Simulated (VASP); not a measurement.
# YSi2Pd2 (I4/mmm) in VASP: single point with r2SCAN

Aim: the single point of YSi2Pd2 with r2SCAN.

Program: VASP 6.6.1. These are calculated values, not measurements. Logs are shortened: lines on timing, memory, paths and dates and some standing lists are left out, and cuts for length are marked.

### Step 1. The cell of the first run

Symmetry: I4/mmm, No. 139, tetragonal system. The conventional cell has a = 4.128 Å, b = 4.128 Å, c = 9.848 Å, α = 90.00°, β = 90.00°, γ = 90.00°. Y (site symmetry 4/mmm) has 10 Si at 3.17 to 3.69 Å and 8 Pd at 3.21 Å and 4 Y at 4.13 Å within 4.2 Å. Pd (site symmetry -4m2) has 4 Si at 2.40 Å and 4 Pd at 2.92 Å and 4 Y at 3.21 Å within 3.3 Å. Within 3.2 Å of Si (site symmetry 4mm) lie 4 Pd at 2.40 Å and 1 Si at 2.46 Å and 4 Y at 3.17 Å.

### Step 2. Single point, r2SCAN

File POSCAR:

```
YSi2Pd2
1.0
    0.0000000000      4.1275080000      0.0000000000
    4.1275080000      0.0000000000      0.0000000000
    2.0637540000      2.0637540000     -4.9239920000
Y Pd Si
1 2 2
Direct
    0.0000000000      0.0000000000      0.0000000000
    0.7500000000      0.2500000000      0.5000000000
    0.2500000000      0.7500000000      0.5000000000
    0.3750000000      0.3750000000      0.2500000000
    0.6250000000      0.6250000000      0.7500000000
```

File INCAR.step1:

```
ALGO     = Normal         # electronic algorithm
EDIFF    = 1E-4           # SCF threshold, eV
ENCUT    = 520            # plane-wave cutoff, eV
GGA      = PE             # functional
ISMEAR   = -1             # smearing method
LASPH    = T              # aspherical terms in the spheres
LCHARG   = F              # write CHGCAR
LREAL    = F              # projectors in reciprocal space
LWAVE    = T              # write WAVECAR
NBANDS   = 28             # bands
NELM     = 80             # most SCF steps
PREC     = Accurate       # precision mode
SIGMA    = 0.1            # smearing width, eV
```

File INCAR.step2:

```
ALGO     = Normal         # electronic algorithm
EDIFF    = 1E-6           # SCF threshold, eV
ENCUT    = 520            # plane-wave cutoff, eV
ISIF     = 2              # what is computed and relaxed
ISMEAR   = -1             # smearing method
ISTART   = 1            
LASPH    = T              # aspherical terms in the spheres
LCHARG   = F              # write CHGCAR
LMIXTAU  = T            
LREAL    = F              # projectors in reciprocal space
LWAVE    = F              # write WAVECAR
METAGGA  = R2SCAN         # meta-GGA
NBANDS   = 28             # bands
NELM     = 80             # most SCF steps
PREC     = Accurate       # precision mode
SIGMA    = 0.1            # smearing width, eV
```

File KPOINTS:

```
k-points
0
Gamma
  9 9 9
```

Potentials or basis: VASP PAW PBE potentials, release 64 (Y_sv, Pd, Si).

Started as:

```
$ cat potpaw_PBE.64/Y_sv/POTCAR potpaw_PBE.64/Pd/POTCAR potpaw_PBE.64/Si/POTCAR > POTCAR
$ cp INCAR.step1 INCAR
$ mpirun -np 1 vasp_std > vasp.out
$ cp INCAR.step2 INCAR
$ mpirun -np 1 vasp_std > vasp.out
```

OUTCAR:

```text
EDIFF = 1E-6
   ENCUT = 520
   ISIF = 2
   ISMEAR = -1
   ISTART = 1
   LASPH = T
   LREAL = F
   METAGGA = R2SCAN
   NELM = 80
   PREC = Accurate

 ion  position               nearest neighbor table
   1  0.000  0.000  0.000-   5 3.17   5 3.17   5 3.17   4 3.17   5 3.17   4 3.17   4 3.17   4 3.17
                             3 3.21   2 3.21   3 3.21   2 3.21   2 3.21   3 3.21   3 3.21   2 3.21
   2  0.750  0.250  0.500-   4 2.40   4 2.40   5 2.40   5 2.40   3 2.92   3 2.92   3 2.92   3 2.92
                             1 3.21   1 3.21   1 3.21   1 3.21
   3  0.250  0.750  0.500-   4 2.40   4 2.40   5 2.40   5 2.40   2 2.92   2 2.92   2 2.92   2 2.92
                             1 3.21   1 3.21   1 3.21   1 3.21
   4  0.375  0.375  0.250-   2 2.40   3 2.40   3 2.40   2 2.40   5 2.46   1 3.17   1 3.17   1 3.17
                             1 3.17   1 3.69
   5  0.625  0.625  0.750-   3 2.40   2 2.40   2 2.40   3 2.40   4 2.46   1 3.17   1 3.17   1 3.17
                             1 3.17   1 3.69

  LATTYP: Found a body centered tetragonal cell.
 ALAT       =     4.1275080000
 C/A-ratio  =     2.3859394094

  Lattice vectors:

 A1 = (  -2.0637540000,   2.0637540000,   4.9239920000)
 A2 = (   2.0637540000,  -2.0637540000,   4.9239920000)
 A3 = (   2.0637540000,   2.0637540000,  -4.9239920000)

Analysis of symmetry for initial positions (statically):
=====================================================================
 Subroutine PRICEL returns:
 Original cell was already a primitive cell.

 Routine SETGRP: Setting up the symmetry group for a
 body centered tetragonal supercell.

 Subroutine GETGRP returns: Found 16 space group operations
 (whereof 16 operations were pure point group operations)
 out of a pool of 16 trial point group operations.

The static configuration has the point symmetry D_4h.

Analysis of symmetry for dynamics (positions and initial velocities):
=====================================================================
 Subroutine PRICEL returns:
 Original cell was already a primitive cell.

 Routine SETGRP: Setting up the symmetry group for a
 body centered tetragonal supercell.

 Subroutine GETGRP returns: Found 16 space group operations
 (whereof 16 operations were pure point group operations)
 out of a pool of 16 trial point group operations.

The dynamic configuration has the point symmetry D_4h.

 Subroutine INISYM returns: Found 16 space group operations
 (whereof 16 operations are pure point group operations),
 and found     1 'primitive' translations

----------------------------------------------------------------------------------------

                                     Primitive cell

  volume of cell :      83.8867

  direct lattice vectors                    reciprocal lattice vectors
     0.000000000  4.127508000  0.000000000     0.000000000  0.242276938  0.101543626
     4.127508000  0.000000000  0.000000000     0.242276938  0.000000000  0.101543626
     2.063754000  2.063754000 -4.923992000     0.000000000  0.000000000 -0.203087251

  length of vectors
     4.127508000  4.127508000  5.723972254     0.262696065  0.262696065  0.203087251

  position of ions in fractional coordinates (direct lattice)
     0.000000000  0.000000000  0.000000000
     0.750000000  0.250000000  0.500000000
     0.250000000  0.750000000  0.500000000
     0.375000000  0.375000000  0.250000000
     0.625000000  0.625000000  0.750000000

  ion indices of the primitive-cell ions
   primitive index   ion index
                 1           1
                 2           2
                 3           3
                 4           4
                 5           5

----------------------------------------------------------------------------------------

 KPOINTS: k-points

Automatic generation of k-mesh.
 Grid dimensions read from file:
 generate k-points for:    9    9    9

 Generating k-lattice:

  Cartesian coordinates                     Fractional coordinates (reciprocal lattice)
     0.000000000  0.026919660  0.011282625     0.111111111  0.000000000  0.000000000
     0.026919660  0.000000000  0.011282625     0.000000000  0.111111111  0.000000000
     0.000000000  0.000000000 -0.022565250     0.000000000  0.000000000  0.111111111

  Length of vectors
     0.029188452  0.029188452  0.022565250

  Shift w.r.t. Gamma in fractional coordinates (k-lattice)
     0.000000000  0.000000000  0.000000000

 Subroutine IBZKPT returns following result:
 ===========================================

 Found     75 irreducible k-points:

 Following reciprocal coordinates:
            Coordinates               Weight
  0.000000  0.000000  0.000000      1.000000
  0.111111  0.000000  0.000000      8.000000
  0.222222  0.000000  0.000000      8.000000
  0.333333  0.000000  0.000000      8.000000
  0.444444  0.000000  0.000000      8.000000
  0.111111  0.111111  0.000000      8.000000
[... 16 lines left out ...]
 -0.333333  0.333333  0.000000      4.000000
  0.444444  0.444444  0.000000      8.000000
 [... further k-points ...]
   k-points           NKPTS =     75   k-points in BZ     NKDIM =     75   number of bands    NBANDS=     28
   number of dos      NEDOS =    301   number of ions     NIONS =      5
   total plane-waves  NPLWV =  49152
   dimension x,y,z NGX =    32 NGY =   32 NGZ =   48
   dimension x,y,z NGXF=    64 NGYF=   64 NGZF=   96
   ions per type =               1   2   2
   NGX,Y,Z   is equivalent  to a cutoff of  12.89, 12.89, 13.94 a.u.
   NGXF,Y,Z  is equivalent  to a cutoff of  25.78, 25.78, 27.88 a.u.
 SYSTEM =  unknown system
   PREC   = accura    normal or accurate (medium, high low for compatibility)
   ISTART =      1    job   : 0-new  1-cont  2-samecut
   ICHARG =      0    charge: 1-file 2-atom 10-const
   ISPIN  =      1    spin polarized calculation?
   LNONCOLLINEAR =      F non collinear calculations
   LSORBIT =      F    spin-orbit coupling
   LASPH  =      T    aspherical Exc in radial PAW
   ENCUT  =  520.0 eV  38.22 Ry    6.18 a.u.   7.67  7.67 10.64*2*pi/ulx,y,z
   NELM   =     80;   NELMIN=  2; NELMDL=  0     # of ELM steps
   EDIFF  = 0.1E-05   stopping-criterion for ELM
   LREAL  =      F    real-space projection
   EDIFFG = 0.1E-04   stopping-criterion for IOM
   NSW    =      0    number of steps for IOM
   IBRION =     -1    ionic relax: 0-MD 1-quasi-New 2-CG
   NFREE  =      0    steps in history (QN), initial steepest desc. (CG)
   ISIF   =      2    stress and relaxation
   ISYM   =      2    0-nonsym 1-usesym 2-fastsym
   POTIM  = 0.5000    time-step for ionic-motion
   TEBEG  =    0.0;   TEEND  =   0.0 temperature during run
   PSTRESS=    0.0 pullay stress
   NELECT =      39.0000    total number of electrons
   NUPDOWN=      -1.0000    fix difference up-down
   EMIN   =  10.00;   EMAX   =-10.00  energy-range for DOS
   EFERMI =   0.00;   METHOD = LEGACY
   ISMEAR =    -1;   SIGMA  =   0.10  broadening in eV -4-tet -1-fermi 0-gaus
   EFERMI_NEDOS =   21; number of points for ismear=-14 and -15
   IALGO  =     38    algorithm
   IMIX   =      4    mixing-type and parameters
     AMIX     =   0.40;   BMIX     =  1.00
     AMIX_MAG =   1.60;   BMIX_MAG =  1.00
  volume/ion in A,a.u.               =      16.78       113.22
  Fermi-wavevector in a.u.,A,eV,Ry     =   1.268232  2.396611 21.883772  1.608412
  Thomas-Fermi vector in A             =   2.401338
   LORBIT       =      0    0 simple, 1 ext, 2 COOP (PROOUT), +10 PAW based schemes
   METAGGA = R2SCAN    functional components
   LHFCALC =     F    Hartree Fock is set to
   AEXX    =    0.0000 exact exchange contribution
   IVDW    =     0    specifies the selected vdW correction
   LEPSILON=     F    determine dielectric tensor
   LRPA    =     F    only Hartree local field effects (RPA)
 non-spin polarized calculation
  energy-cutoff  :      520.00
  volume of cell :       83.89
 maximum number of plane-waves:      2283
   NGX = 15   NGY = 15   NGZ = 21

 number of electron      38.9999992 magnetization

 Free energy of the ion-electron system (eV)
  ---------------------------------------------------
  ext. energy  EPLUGINS =         0.00000000
  ---------------------------------------------------
  free energy    TOTEN  =       -88.58388436 eV

  energy without entropy =      -88.51220732  energy(sigma->0) =      -88.54804584

 E-fermi :   8.5030     XC(G=0): -12.4023

 val. band max:        8.4828032829   @ k =  -0.1111   0.0000   0.1111
 cond. band min:       8.5035852855   @ k =  -0.1111   0.3333   0.1111
 fundamental gap:      0.0207820025
 Fermi energy:         8.5030418563

 k-point     1 :       0.0000    0.0000    0.0000
  band No.  band energies     occupation
      1     -35.6879      2.00000
      2     -15.0716      2.00000
      3     -14.9915      2.00000
      4     -14.9915      2.00000
      5      -2.9219      2.00000
      6       0.0391      2.00000
[... 20 lines left out ...]
     27      14.0650      0.00000
     28      14.0650      0.00000

 k-point     2 :       0.1111    0.0000    0.0000
  band No.  band energies     occupation
      1     -35.6874      2.00000
      2     -15.0711      2.00000
      3     -15.0032      2.00000
      4     -14.9902      2.00000
      5      -2.7957      2.00000
      6       0.0408      2.00000
[... 20 lines left out ...]
     27      13.5949      0.00000
     28      13.9404      0.00000

 k-point     3 :       0.2222    0.0000    0.0000
  band No.  band energies     occupation
      1     -35.6862      2.00000
      2     -15.0698      2.00000
      3     -15.0323      2.00000
      4     -14.9867      2.00000
      5      -2.4440      2.00000
      6       0.0298      2.00000
[... 616 lines left out ...]
      3     -15.0557      2.00000
      4     -15.0470      2.00000
      5      -1.6090      2.00000
      6       0.4982      2.00000
[... 20 lines left out ...]
     27      13.6997      0.00000
     28      13.9162      0.00000

 k-point    24 :       0.4444    0.4444    0.0000
  band No.  band energies     occupation
      1     -35.6803      2.00000
      2     -15.0687      2.00000
      3     -15.0640      2.00000
      4     -15.0573      2.00000
      5      -1.3052      2.00000
      6       0.5029      2.00000
[... 20 lines left out ...]
     27      13.6920      0.00000
     28      14.0338      0.00000

 [... further k-points ...]

------------------------ aborting loop because EDIFF is reached ----------------------------------------

  FORCE on cell =-STRESS in cart. coord.  units (eV):
  Direction    XX          YY          ZZ          XY          YZ          ZX
  --------------------------------------------------------------------------------------
  -------------------------------------------------------------------------------------
  Total        2.6091782      2.6091782      0.7173966      0.0000000      0.0000000      0.0000000
  in kB       49.8334708     49.8334708     13.7017713      0.0000000      0.0000000      0.0000000
  external PRESSURE =      37.7895709 kB  Pullay stress =       0.0000000 kB

 VOLUME and BASIS-vectors are now :
 -----------------------------------------------------------------------------
  energy-cutoff  :      520.00
  volume of cell :       83.89
      direct lattice vectors                 reciprocal lattice vectors
     0.000000000  4.127508000  0.000000000     0.000000000  0.242276938  0.101543626
     4.127508000  0.000000000  0.000000000     0.242276938  0.000000000  0.101543626
     2.063754000  2.063754000 -4.923992000     0.000000000  0.000000000 -0.203087251

 POSITION                                       TOTAL-FORCE (eV/Angst)
 -----------------------------------------------------------------------------------
      0.00000      0.00000      0.00000        -0.000000      0.000000      0.000000
      2.06375      4.12751     -2.46200        -0.000000      0.000000      0.000000
      4.12751      2.06375     -2.46200         0.000000     -0.000000     -0.000000
      2.06375      2.06375     -1.23100        -0.000000     -0.000000      1.349959
      4.12751      4.12751     -3.69299         0.000000      0.000000     -1.349959
 -----------------------------------------------------------------------------------
    total drift:                                0.000000     -0.000000     -0.000000

  FREE ENERGIE OF THE ION-ELECTRON SYSTEM (eV)
  ---------------------------------------------------
  free  energy   TOTEN  =       -88.5838843573 eV

  energy  without entropy=      -88.5122073238  energy(sigma->0) =      -88.54804584
```

Wall time 12 min (1 thread of Intel Xeon Platinum 8488C (Sapphire Rapids), shared host); peak memory 0.37 GiB.

Results:

| Item | Value |
| --- | --- |
| Free energy | -88.5839 eV |
| Pressure | 3.8 GPa |
| Largest force | 1.350 eV/Å |
| Band gap on the k mesh | zero (an odd number of electrons rules out a gap without spin polarisation) |

Forces on the atoms (eV/Å):
```
Y    0.000  0.000  0.000
Pd   0.000  0.000  0.000
Pd   0.000  0.000  0.000
Si   0.000  0.000  1.350
Si   0.000  0.000 -1.350
```

Stress tensor (GPa, compression positive):
```
4.98 0.00 0.00
0.00 4.98 0.00
0.00 0.00 1.37
```

Levels at points of the mesh, in eV from the Fermi level:
```
           k point  band 17  band 18  band 19  band 20  band 21  band 22
(0.00, 0.00, 0.00)    -1.66    -1.40    -1.40    -0.28     1.80     1.80
```

Caveat: the cell stands under pressure; the PAW data sets were made with another functional, which shifts forces and pressure a little.

The gap in the log of VASP goes by the Fermi energy; the results here count the filled bands.